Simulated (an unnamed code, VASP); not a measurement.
# AlCo: VASP beside the unnamed code

Aim: how closely do two programs agree when they are given the same cell, functional and k mesh? The cell is taken from a series of runs on this material, whose earlier steps may have relaxed, scaled, displaced or heated it; both programs get it as it stands.

Program: the unnamed code. Level of theory: plane waves, with VASP 6.6.1 beside it; LDA. Results are calculated unless marked as measured.

## (1) The structure

Symmetry: R-3m, No. 166, trigonal system. The conventional cell has a = 3.792 Å, b = 3.792 Å, c = 4.958 Å, α = 90.00°, β = 90.00°, γ = 120.00°. Nearest to Al lie 8 Co at 2.34 to 2.48 Å. Co has 8 Al at 2.34 to 2.48 Å nearest. Farther neighbours are not listed.

## (2) VASP: zone-centre phonons, LDA

Second derivatives magnify differences that forces hide, and they need a tight electronic threshold.

Lines of VASP's logs that name or quote its potential files are left out.

INCAR

```
SYSTEM = AlCo
PREC = Accurate
ENCUT = 600
EDIFF = 1E-08
NELM = 120
ISMEAR = 1
SIGMA = 0.2
LREAL = .FALSE.
ALGO = Normal
GGA = CA
NBANDS = 12
LASPH = .TRUE.
LORBIT = 11
LWAVE = .FALSE.
LCHARG = .FALSE.
ISIF = 2
IBRION = 8
GGA_COMPAT = .FALSE.
KPAR = 2
```

POSCAR

```
AlCo
1.0
    2.7418196303      0.0602188045      0.0602188045
    0.0602188045      2.7418196303      0.0602188045
    0.0602188045      0.0602188045      2.7418196303
Al Co
1 1
Direct
    0.0000000000      0.0000000000      0.0000000000
    0.5000000000      0.5000000000      0.5000000000
```

KPOINTS

```
Automatic mesh
0
Gamma
16 16 16
0 0 0
```

The projector-augmented-wave data sets are Al and Co (LDA family, release 64).

The run is started by

```
> mpirun -np 2 vasp_std
```

Numbers of over 12 decimals in the logs are rounded to 6 here.

The log of the run:

```text
[banner, memory and clock lines left out]
running    2 mpi-ranks, on    1 nodes
 distrk:  each k-point on    1 cores,    2 groups
 distr:  one band on    1 cores,    1 groups

 POSCAR found type information on POSCAR AlCo
 POSCAR found :  2 types and       2 ions
 LDA part: xc-table for (Slater(with rela. corr.)+CA(PZ))
 , standard interpolation
 POSCAR, INCAR and KPOINTS ok, starting setup
 FFT: planning ... GRIDC
 FFT: planning ... GRID_SOFT
 FFT: planning ... GRID
 WAVECAR not read
 entering main loop
       N       E                     dE             d eps       ncg     rms          rms(c)
DAV:   1     0.408369404878E+02    0.40837E+02   -0.59308E+03 10144   0.123E+03
DAV:   2    -0.133861579450E+02   -0.54223E+02   -0.50058E+02 10260   0.199E+02
DAV:   3    -0.152283785781E+02   -0.18422E+01   -0.18247E+01 11916   0.429E+01
DAV:   4    -0.152545538786E+02   -0.26175E-01   -0.26167E-01 11220   0.456E+00
DAV:   5    -0.152553183391E+02   -0.76446E-03   -0.76444E-03 12136   0.860E-01    0.133E+01
DAV:   6    -0.170186844519E+02   -0.17634E+01   -0.50840E+01 11224   0.103E+02    0.149E+01
DAV:   7    -0.136565028214E+02    0.33622E+01   -0.23627E+01 11304   0.656E+01    0.215E+00
DAV:   8    -0.136085405743E+02    0.47962E-01   -0.17931E-01 11076   0.363E+00    0.111E+00
DAV:   9    -0.135938956881E+02    0.14645E-01   -0.22897E-02 14116   0.197E+00    0.273E-01
DAV:  10    -0.135935160506E+02    0.37964E-03   -0.35127E-04 11544   0.173E-01    0.146E-01
DAV:  11    -0.135934986419E+02    0.17409E-04   -0.17499E-05 12244   0.355E-02    0.976E-03
DAV:  12    -0.135934979561E+02    0.68582E-06   -0.14353E-06 13108   0.140E-02    0.657E-03
DAV:  13    -0.135934979315E+02    0.24557E-07   -0.11812E-07 11828   0.285E-03    0.964E-04
DAV:  14    -0.135934979325E+02   -0.10083E-08   -0.34174E-09  6624   0.659E-04
   1 F= -.13593498E+02 E0= -.13594211E+02  d E =0.213989E-02
 Linear response reoptimize wavefunctions to high precision
DAV:   1    -0.135934979325E+02    0.60368E-10   -0.82070E-10  7592   0.319E-04
 Linear response DOF=           2
 Linear response progress:
  Degree of freedom:   1/  2
       N       E                     dE             d eps       ncg     rms          rms(c)
RMM:   1    -0.629676749979E-02   -0.62968E-02    0.26561E-04 58365   0.673E-01
RMM:   2    -0.593441649842E-02    0.36235E-03   -0.72298E-05 38636   0.243E-01    0.646E-02
RMM:   3    -0.590940240467E-02    0.25014E-04   -0.12519E-04 43000   0.910E-02    0.314E-02
RMM:   4    -0.598546881940E-02   -0.76066E-04   -0.49590E-05 42637   0.539E-02    0.594E-03
RMM:   5    -0.599288960196E-02   -0.74208E-05   -0.40287E-06 44382   0.135E-02    0.227E-03
RMM:   6    -0.599440280902E-02   -0.15132E-05   -0.18779E-07 45377   0.300E-03    0.728E-04
RMM:   7    -0.599451743003E-02   -0.11462E-06   -0.15048E-08 42793   0.130E-03    0.605E-04
RMM:   8    -0.599464157068E-02   -0.12414E-06   -0.47150E-09 44330   0.560E-04    0.289E-04
RMM:   9    -0.599470743035E-02   -0.65860E-07   -0.46949E-10 48555   0.182E-04    0.823E-05
RMM:  10    -0.599472141038E-02   -0.13980E-07   -0.55764E-11 48807   0.536E-05    0.272E-05
RMM:  11    -0.599472238032E-02   -0.96994E-09   -0.44198E-11 47137   0.220E-05    0.179E-06
 first order change of Fermi-energy  -0.44938E-04
 force on displaced ion       1 direction 1 : -10.234   1.557   1.557
 Linear response progress:
  Degree of freedom:   2/  2
       N       E                     dE             d eps       ncg     rms          rms(c)
RMM:   1    -0.169775296600E+00   -0.16978E+00   -0.10356E-01 39031   0.265E+00
RMM:   2    -0.169539341050E+00    0.23596E-03   -0.29490E-03 39843   0.581E-01    0.170E-01
RMM:   3    -0.169468486283E+00    0.70855E-04   -0.21371E-04 41873   0.122E-01    0.101E-01
RMM:   4    -0.169843138020E+00   -0.37465E-03   -0.21076E-04 44827   0.109E-01    0.704E-03
RMM:   5    -0.169814453079E+00    0.28685E-04   -0.59567E-06 46629   0.244E-02    0.476E-03
RMM:   6    -0.169801260344E+00    0.13193E-04   -0.35217E-07 42404   0.705E-03    0.329E-03
RMM:   7    -0.169786493468E+00    0.14767E-04   -0.11470E-07 40181   0.463E-03    0.445E-04
RMM:   8    -0.169781595910E+00    0.48976E-05   -0.25933E-08 48643   0.124E-03    0.847E-05
RMM:   9    -0.169781560648E+00    0.35262E-07   -0.40435E-09 49261   0.363E-04    0.344E-05
RMM:  10    -0.169781687657E+00   -0.12701E-06   -0.24281E-09 50935   0.131E-04    0.201E-05
RMM:  11    -0.169781678195E+00    0.94616E-08   -0.22068E-09 49272   0.701E-05    0.279E-06
 first order change of Fermi-energy  -0.81543E-03
 force on displaced ion       2 direction 1 : -10.245   1.558   1.558
 Linear response finished
```

Parts of OUTCAR (step 2):

```text
ion  position               nearest neighbor table
   1  0.000  0.000  0.000-   2 2.34   2 2.34   2 2.34   2 2.34   2 2.34   2 2.34   2 2.48   2 2.48

  LATTYP: Found a trigonal (rhomboedric) cell.
 ALAT       =     2.7431419019
 COS(alpha) =     0.0443657353

 Subroutine GETGRP returns: Found 12 space group operations
 (whereof 12 operations were pure point group operations)

The static configuration has the point symmetry D_3d.

 Found    417 irreducible k-points:

   k-points           NKPTS =    417   k-points in BZ     NKDIM =    417   number of bands    NBANDS=     12

   dimension x,y,z NGX =    24 NGY =   24 NGZ =   24
   dimension x,y,z NGXF=    48 NGYF=   48 NGZF=   48

   ENCUT  =  600.0 eV  44.10 Ry    6.64 a.u.   5.48  5.48  5.48*2*pi/ulx,y,z

   NELECT =      12.0000    total number of electrons

 k-points in reciprocal lattice and weights: Automatic mesh
   0.00000000  0.00000000  0.00000000       0.000
   0.06250000  0.00000000  0.00000000       0.001
   0.12500000  0.00000000  0.00000000       0.001
   0.18750000 -0.00000000 -0.00000000       0.001
   0.25000000  0.00000000  0.00000000       0.001
   0.31250000 -0.00000000  0.00000000       0.001
   0.37500000 -0.00000000 -0.00000000       0.001
   0.43750000 -0.00000000  0.00000000       0.001
   0.50000000  0.00000000  0.00000000       0.001
[...]
-0.43750000  0.50000000  0.43750000       0.001
   0.50000000  0.50000000  0.50000000       0.000

 average (electrostatic) potential at core
       1 -65.7077       2 -76.2349

  Total        1.9077904      1.9077904      1.9077904     -0.9257563     -0.9257563     -0.9257563
  in kB      148.5061122    148.5061122    148.5061122    -72.0626714    -72.0626714    -72.0626714
  external PRESSURE =     148.5061122 kB  Pullay stress =       0.0000000 kB

  energy-cutoff  :      600.00
  volume of cell :       20.58
      direct lattice vectors                 reciprocal lattice vectors
     2.741819630  0.060218805  0.060218805     0.365065922 -0.007845657 -0.007845657
     0.060218805  2.741819630  0.060218805    -0.007845657  0.365065922 -0.007845657
     0.060218805  0.060218805  2.741819630    -0.007845657 -0.007845657  0.365065922

 POSITION                                       TOTAL-FORCE (eV/Angst)
 -----------------------------------------------------------------------------------
      0.00000      0.00000      0.00000         0.000000     -0.000000      0.000000
      1.43113      1.43113      1.43113        -0.000000      0.000000     -0.000000
 -----------------------------------------------------------------------------------
    total drift:                                0.000000     -0.000000     -0.000000

 Eigenvectors and eigenvalues of the dynamical matrix
 ----------------------------------------------------

   1 f  =   12.479790 THz    78.412830 2PiTHz  416.280970 cm-1    51.612239 meV
             X         Y         Z           dx          dy          dz
      0.000000  0.000000  0.000000    -0.244922   -0.423320    0.668242
      1.431129  1.431129  1.431129     0.165805    0.286575   -0.452381

   2 f  =   12.479790 THz    78.412830 2PiTHz  416.280970 cm-1    51.612239 meV
             X         Y         Z           dx          dy          dz
      0.000000  0.000000  0.000000     0.630214   -0.527216   -0.102998
      1.431129  1.431129  1.431129    -0.426637    0.356910    0.069727

   3 f  =    9.698832 THz    60.939556 2PiTHz  323.518199 cm-1    40.111126 meV
             X         Y         Z           dx          dy          dz
      0.000000  0.000000  0.000000    -0.478081   -0.478081   -0.478081
      1.431129  1.431129  1.431129     0.323684    0.323684    0.323684

   4 f/i=    0.002797 THz     0.017575 2PiTHz    0.093300 cm-1     0.011568 meV
             X         Y         Z           dx          dy          dz
      0.000000  0.000000  0.000000    -0.323684   -0.323684   -0.323684
      1.431129  1.431129  1.431129    -0.478081   -0.478081   -0.478081

   5 f/i=    0.002937 THz     0.018454 2PiTHz    0.097971 cm-1     0.012147 meV
             X         Y         Z           dx          dy          dz
      0.000000  0.000000  0.000000    -0.246034   -0.211247    0.457282
      1.431129  1.431129  1.431129    -0.363434   -0.312048    0.675482

   6 f/i=    0.002937 THz     0.018454 2PiTHz    0.097971 cm-1     0.012147 meV
             X         Y         Z           dx          dy          dz
      0.000000  0.000000  0.000000    -0.385976    0.406060   -0.020084
      1.431129  1.431129  1.431129    -0.570151    0.599819   -0.029668

 ELASTIC MODULI CONTR FROM IONIC RELAXATION (kBar)
 Direction    XX          YY          ZZ          XY          YZ          ZX
 --------------------------------------------------------------------------------
 XX           0.0000      0.0000      0.0000      0.0000      0.0000      0.0000
 YY           0.0000      0.0000      0.0000      0.0000      0.0000      0.0000
 ZZ           0.0000      0.0000      0.0000      0.0000      0.0000      0.0000
 XY           0.0000      0.0000      0.0000      0.0000      0.0000      0.0000
 YZ           0.0000      0.0000      0.0000      0.0000      0.0000      0.0000
 ZX           0.0000      0.0000      0.0000      0.0000      0.0000      0.0000
 --------------------------------------------------------------------------------
```

This run has no spin polarisation, so a moment on Co, if there is one, isn't seen.

## (3) the unnamed code: zone-centre phonons, LDA

The unnamed code runs on its PAW soft_1 files.

The same cell, functional (in two slightly different forms), mesh and smearing now go to the unnamed code, which takes its cutoff from its data sets.

input.yaml

```yaml
crystal:
  lattice:
    - [2.7418196303, 0.0602188045, 0.0602188045]
    - [0.0602188045, 2.7418196303, 0.0602188045]
    - [0.0602188045, 0.0602188045, 2.7418196303]
  atoms:
    - { symbol: Al, position: [0.0, 0.0, 0.0] }
    - { symbol: Co, position: [0.5, 0.5, 0.5] }
kpoints:
  mp_grid: { grid: [16, 16, 16] }
hamiltonian:
  xc: lda
  pseudopotentials: { kind: paw, paw: { folder: soft_1 }, xc_functional: pbe }
scf:
  occupations: { method: methfessel_paxton, width: 0.2 }
output:
  eigenvalues: true
phonons:
  method: dfpt
```

The run is started by

```
> dft run input.yaml --threads 4 --pin off --max-ram 10240MiB --backend cpu --events-out ev --progress --plain --runs-dir out
```

The log of the run:

```text
Engine: dft, x86_64-unknown-linux-gnu
Pseudopotentials: kind: paw
Pseudopotential: Al, paw, valence charge 3, recommended cutoff 420 eV (normal), soft_1/Al.paw
Pseudopotential: Co, paw, valence charge 17, recommended cutoff 420 eV (normal), soft_1/Co.paw
Functional definition: SPW92
  exchange = slater_x
  correlation = pw_c
Crystal: 2 atoms, lattice volume = 20.582 Å³
Basis set: ecut = 420 eV, 419 PW (Γ), exchange–correlation on 40×40×40 points (8 copies of the dense FFT grid, shifted against one another)
Bands: 14, of which v1, the nominal top of the filled ones, is band 10 counted from 1 (9 counted from 0)
Symmetry: 12 space group operations
k-points: 1098 of 4096 (irreducible under 2 space group operations, time reversal used)
Non-local potential: Al, projectors of the file, l = 0: 2, l = 1: 2, l = 2: 1
Non-local potential: Co, projectors of the file, l = 0: 3, l = 1: 2, l = 2: 3, l = 3: 1
PAW form: soft (Blöchl's): semilocal exchange-correlation on the pseudo side does not see the compensation charge
PAW frozen core: Al, regenerated for the run's functional, and the local potential with it (the file was generated under x = pbe(κ = 0.804, μ = 0.219515), c = pbe(β = 0.066725))
PAW frozen core: Co, regenerated for the run's functional, and the local potential with it (the file was generated under x = pbe(κ = 0.804, μ = 0.219515), c = pbe(β = 0.066725))
PAW one-centre angular grid: Al, 110 points (default); XC on 64 Gauss nodes
PAW one-centre angular grid: Co, 590 points (default); XC on 64 Gauss nodes
Initial density: superposition of atomic densities (chi_scale 0.1, normalization cell, long waves kept (reshape's long-wave potential 0.00 eV rms))
Initial wavefunctions: pseudopotential atomic-orbital guess
Functional: x = slater, c = lda
SCF iter   1: F=—  HF=-5577.121254 eV  |F-HF|=—  |Δ(HF+E_count)|=         —  Δρ=6.29e-2  dr2=6.94e-1  ethr=3.10e-3  ⟨swp⟩=4.1  Hψ=70152  notcnv=0
preconditioner: auto → none  [metal: Δε(μ)=0.001 eV  Ē_g=9.339 eV  σ=0.200 eV  W_gap=0.00  n_scr=6 (ndim 8)  ℏωp=28.4 eV  f_vac=0.000  D(μ)=0.73/eV (n_scr^D=6)  sad-step TF]
SCF iter   2: F=—  HF=-5577.076486 eV  |F-HF|=—  |Δ(HF+E_count)|=   4.48e-2  S|Δr|=    0.00e0  Δρ=7.34e-2  dr2=9.63e-1  ethr=3.10e-3  ⟨swp⟩=1.1  Hψ=24261  notcnv=0
SCF iter   3: F=—  HF=-5576.897068 eV  |F-HF|=—  |Δ(HF+E_count)|=   1.79e-1  S|Δr|=    0.00e0  Δρ=1.51e-2  dr2=3.66e-2  ethr=3.10e-3  ⟨swp⟩=2.1  Hψ=20034  notcnv=0
SCF iter   4: F=—  HF=-5576.889810 eV  |F-HF|=—  |Δ(HF+E_count)|=   7.26e-3  S|Δr|=    0.00e0  Δρ=8.74e-4  dr2=1.23e-4  ethr=1.83e-4  ⟨swp⟩=1.1  Hψ=23414  notcnv=0  defer=11
SCF iter   5: F=—  HF=-5576.889818 eV  |F-HF|=—  |Δ(HF+E_count)|=   8.40e-6  S|Δr|=    0.00e0  Δρ=1.46e-4  dr2=2.79e-6  ethr=6.15e-7  ⟨swp⟩=2.1  Hψ=19605  notcnv=0  defer=11
SCF iter   6: F=—  HF=-5576.889815 eV  |F-HF|=—  |Δ(HF+E_count)|=   2.82e-6  S|Δr|=    0.00e0  Δρ=1.52e-5  dr2=1.38e-8  ethr=1.40e-8  ⟨swp⟩=2.4  Hψ=20754  notcnv=0  defer=11
SCF iter   7: F=—  HF=-5576.889814 eV  |F-HF|=—  |Δ(HF+E_count)|=   1.48e-6  S|Δr|=    0.00e0  Δρ=2.20e-6  dr2=7.45e-10  ethr=6.91e-11  ⟨swp⟩=2.1  Hψ=25928  notcnv=0  defer=11
SCF iter   8: F=—  HF=-5576.889814 eV  |F-HF|=—  |Δ(HF+E_count)|=  1.46e-10  S|Δr|=    0.00e0  Δρ=2.88e-7  dr2=1.19e-11  ethr=3.72e-12  ⟨swp⟩=2.5  Hψ=21537  notcnv=0  defer=11
SCF iter   9: F=-5576.889814 eV  HF=-5576.889814 eV  |F-HF|=9.09e-13  |Δ(HF+E_count)|=  9.09e-13  S|Δr|=    0.00e0  Δρ=1.07e-8  dr2=9.04e-15  ethr=1.00e-12  ⟨swp⟩=4.8  Hψ=57405  notcnv=0
SCF 1 converged in 9 iterations: F = -5576.889814 eV  dr2 = 9.04e-15
  greatest PAW one-centre occupation: 1.002 electrons in one spin orbital (limit 2), on the Co atom at site 1 (counted from 0), in its partial waves of l = 1
DFPT response loops at Γ: preconditioner auto → Kerker (q_TF=auto, 2.715 Å⁻¹) (partly filled bands, converged f_vac=0.000); β = 1.00, the filter's whole step (`scf.mixing.beta` (0.50) is not read by the response loops under this deck's `scf.mixing.preconditioner`; to damp them name `kerker` or `kerker_dos`, under which they read `scf.mixing.beta`, and type it under 1.00, their step now; both keys bind the ground state too); Broyden in place of MSR1
SCF converged after 9 iterations
Stability not checked: this state was not tested for a lower state beside it, because cold or Methfessel-Paxton smearing, or corrected tetrahedra, fill the levels in a way that the test cannot read (fill_not_monotonic; see scf.lower_state_search)
Free energy (F): -5576.889814 eV
Harris-Foulkes:  -5576.889814 eV  (|F-HF|=9.09e-13)
Internal energy: -5576.892003 eV  (E = F + TS)
E sigma→0 (E₀):  -5576.890361 eV
Entropy (-TS):   0.002189 eV (1.094 meV/atom)
Fermi energy:    16.273112 eV
Step filling:    the computed levels leave a gap of 0.0001 eV = 0.0 smearing widths at the electron count; against every level under it full and every level over it empty, smearing changes F+E_penalty+E_count by +0.374 meV and its σ→0 estimate by -0.173 meV
--- Per-component energies (eV) ---
  E_band       = -250.273658
  E_kinetic    = 327.412021
  E_local      = -3351.866468  (includes V_loc(G=0)·N_el)
  E_nonlocal   = 454.865676
  E_hartree    = 1521.650336
  E_xc         = -133.597683
  E_vxc        = -153.724262  (∫ρ·V_xc dr)
  E_paw        = -1959.657289  (= ΣΔE_a)
  E_vpaw       = -570.261251  (= ΣTr[D̂ρ^β])
  E_aug_tail   = -0.000047  (compensation charges beyond the density's cutoff)
  E_ewald      = -2436.172517
  E_core_change = 0.473968  (= ΣΔE_core)
  E_smearing   = 0.002189  (= −TS)
  E_closure    = 0.000000  (closes the sum)
  Σ components = -5576.889814   (vs F -5576.889814, Δ=0.00e0)
--- Band table (eV; the first three rows and the last of 1098) ---
  k-point 0: bands = [... 6 lower, 12.6930, 15.2103, 15.2103, 15.4233, 22.7356, 22.7356, 23.0687, 25.5687]
  k-point 1: bands = [... 6 lower, 12.7170, 15.1621, 15.1967, 15.3975, 22.0242, 22.8478, 23.0846, 25.5497]
  k-point 2: bands = [... 6 lower, 12.7861, 15.0300, 15.1293, 15.3572, 20.6289, 23.1697, 23.3839, 25.4949]
  k-point 1097: bands = [... 6 lower, 11.8435, 15.9858, 15.9858, 17.8205, 19.0320, 19.0320, 21.6056, 21.6980]
--- Phonons (Γ-DFPT): 2 representative perturbations + reference, on 1098 of 4096 k-points (Σ response iterations 6) ---
  k mesh reduced under 2 symmetry operations, with k and −k counted as one. Each operation leaves every solved perturbation unchanged. A smaller set is not used because it would not reduce the number of displacements times k-points to solve
  ASR residual: 1.280e-5 → 0.000e0 eV/Å²; symmetrization residual: 8.136e-7 eV/Å²
  ASR residual per site (eV/Å²): 5.71e-6 1.28e-5
  Γ frequencies (cm⁻¹): 0.00 0.00 0.00 320.54 413.73 413.73
  non-analytic LO–TO correction: not included (Born effective charges unavailable; polar crystals: no LO–TO splitting at Γ)
```

It took 93 s on 4 threads of AMD EPYC (Zen 3), shared host; peak memory 1.2 GiB.

In the SCF lines HF is the Harris–Foulkes energy and dr2 the Hartree energy of the density residual, in eV; the loop may stop once dr2 is under the threshold and the program's other checks hold. Hψ counts applications of the Hamiltonian.

## (4) Side by side

Known differences besides the potentials themselves: the two LDA forms differ slightly; the data sets hold 20 valence electrons in the unnamed code (on its PAW soft_1 files) and 12 in VASP; the cutoff is 420 eV in the unnamed code and 600 eV in VASP; VASP's log shows a relativistic correction to its local exchange, the unnamed code's none. Total energies have different zeros and are not compared.

The two programs side by side:

| quantity | unnamed code | VASP | difference |
| --- | --- | --- | --- |
| optical mode 1 (cm⁻¹) | 320.5 | 323.5 | -0.92 % |
| optical mode 2 to 3 (cm⁻¹) | 413.7 | 416.3 | -0.61 % |

Modes are paired by rising frequency, not by their patterns, so a pair may set unlike modes beside each other; they are those without the splitting of longitudinal modes.

## (5) Summary of results

* r.m.s. difference of the optical zone-centre modes, each program's sorted by frequency (zone-centre phonons, LDA): 2.7 cm⁻¹
* difference in optical mode 1 (zone-centre phonons, LDA): -0.9 %

**Reading.** The r.m.s. difference of the optical zone-centre modes, each program's sorted by frequency is 2.7 cm⁻¹ (zone-centre phonons, LDA). The data sets hold unlike numbers of valence electrons (20 in the unnamed code and 12 in VASP), so part of the differences may come from the potentials. Among the rows given in per cent, the largest difference of the zone-centre phonons, LDA pair is in optical mode 1, -0.9 %. Such differences can come from data sets, numerical settings and the points named under the comparisons, not from the functional's error against experiment.

[Lines on the potential files, build, host, timing and source positions are cut from VASP's logs without a mark.]

[Logs are printed without paths, hosts, clocks, repeated set-up lines and the standing remarks that a program may print on its own settings, such as how far it seeks lower states.]

[Hosts, paths, dates, database ids (printed as entryN), source tags and the programs' standing remarks are cut or masked in the printed files.]

[VASP runs that did not converge can be left out without a line of their own.]
